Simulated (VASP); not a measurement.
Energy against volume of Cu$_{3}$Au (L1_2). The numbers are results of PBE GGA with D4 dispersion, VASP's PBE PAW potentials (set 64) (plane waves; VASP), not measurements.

| V (Å³/atom) | E (eV/atom) |
|---|---|
| 12.235 | -4.18384 |
| 12.626 | -4.20453 |
| 13.016 | -4.21116 |
| 13.407 | -4.20608 |
| 13.797 | -4.19127 |

**Question.** Fit a third-order Birch-Murnaghan equation of state.

**Answer.** 
```json
{
 "volume_per_atom": "13.03 Å^3/atom",
 "bulk_modulus": "159 GPa",
 "pressure_derivative_of_the_bulk_modulus": "5.13",
 "lattice_constant_a": "3.735 Å"
}
```

Measured: a 3.750 Å (computed value off by -0.4 %), as given by Niraj K. Nepal et al., Physical Review B (2019), arXiv:1905.09348. The calculation is for a static lattice, while the measured a holds thermal and zero-point effects, which are part of the difference.

The compound is Cu3Au in the L1_2 structure. It was relaxed first.
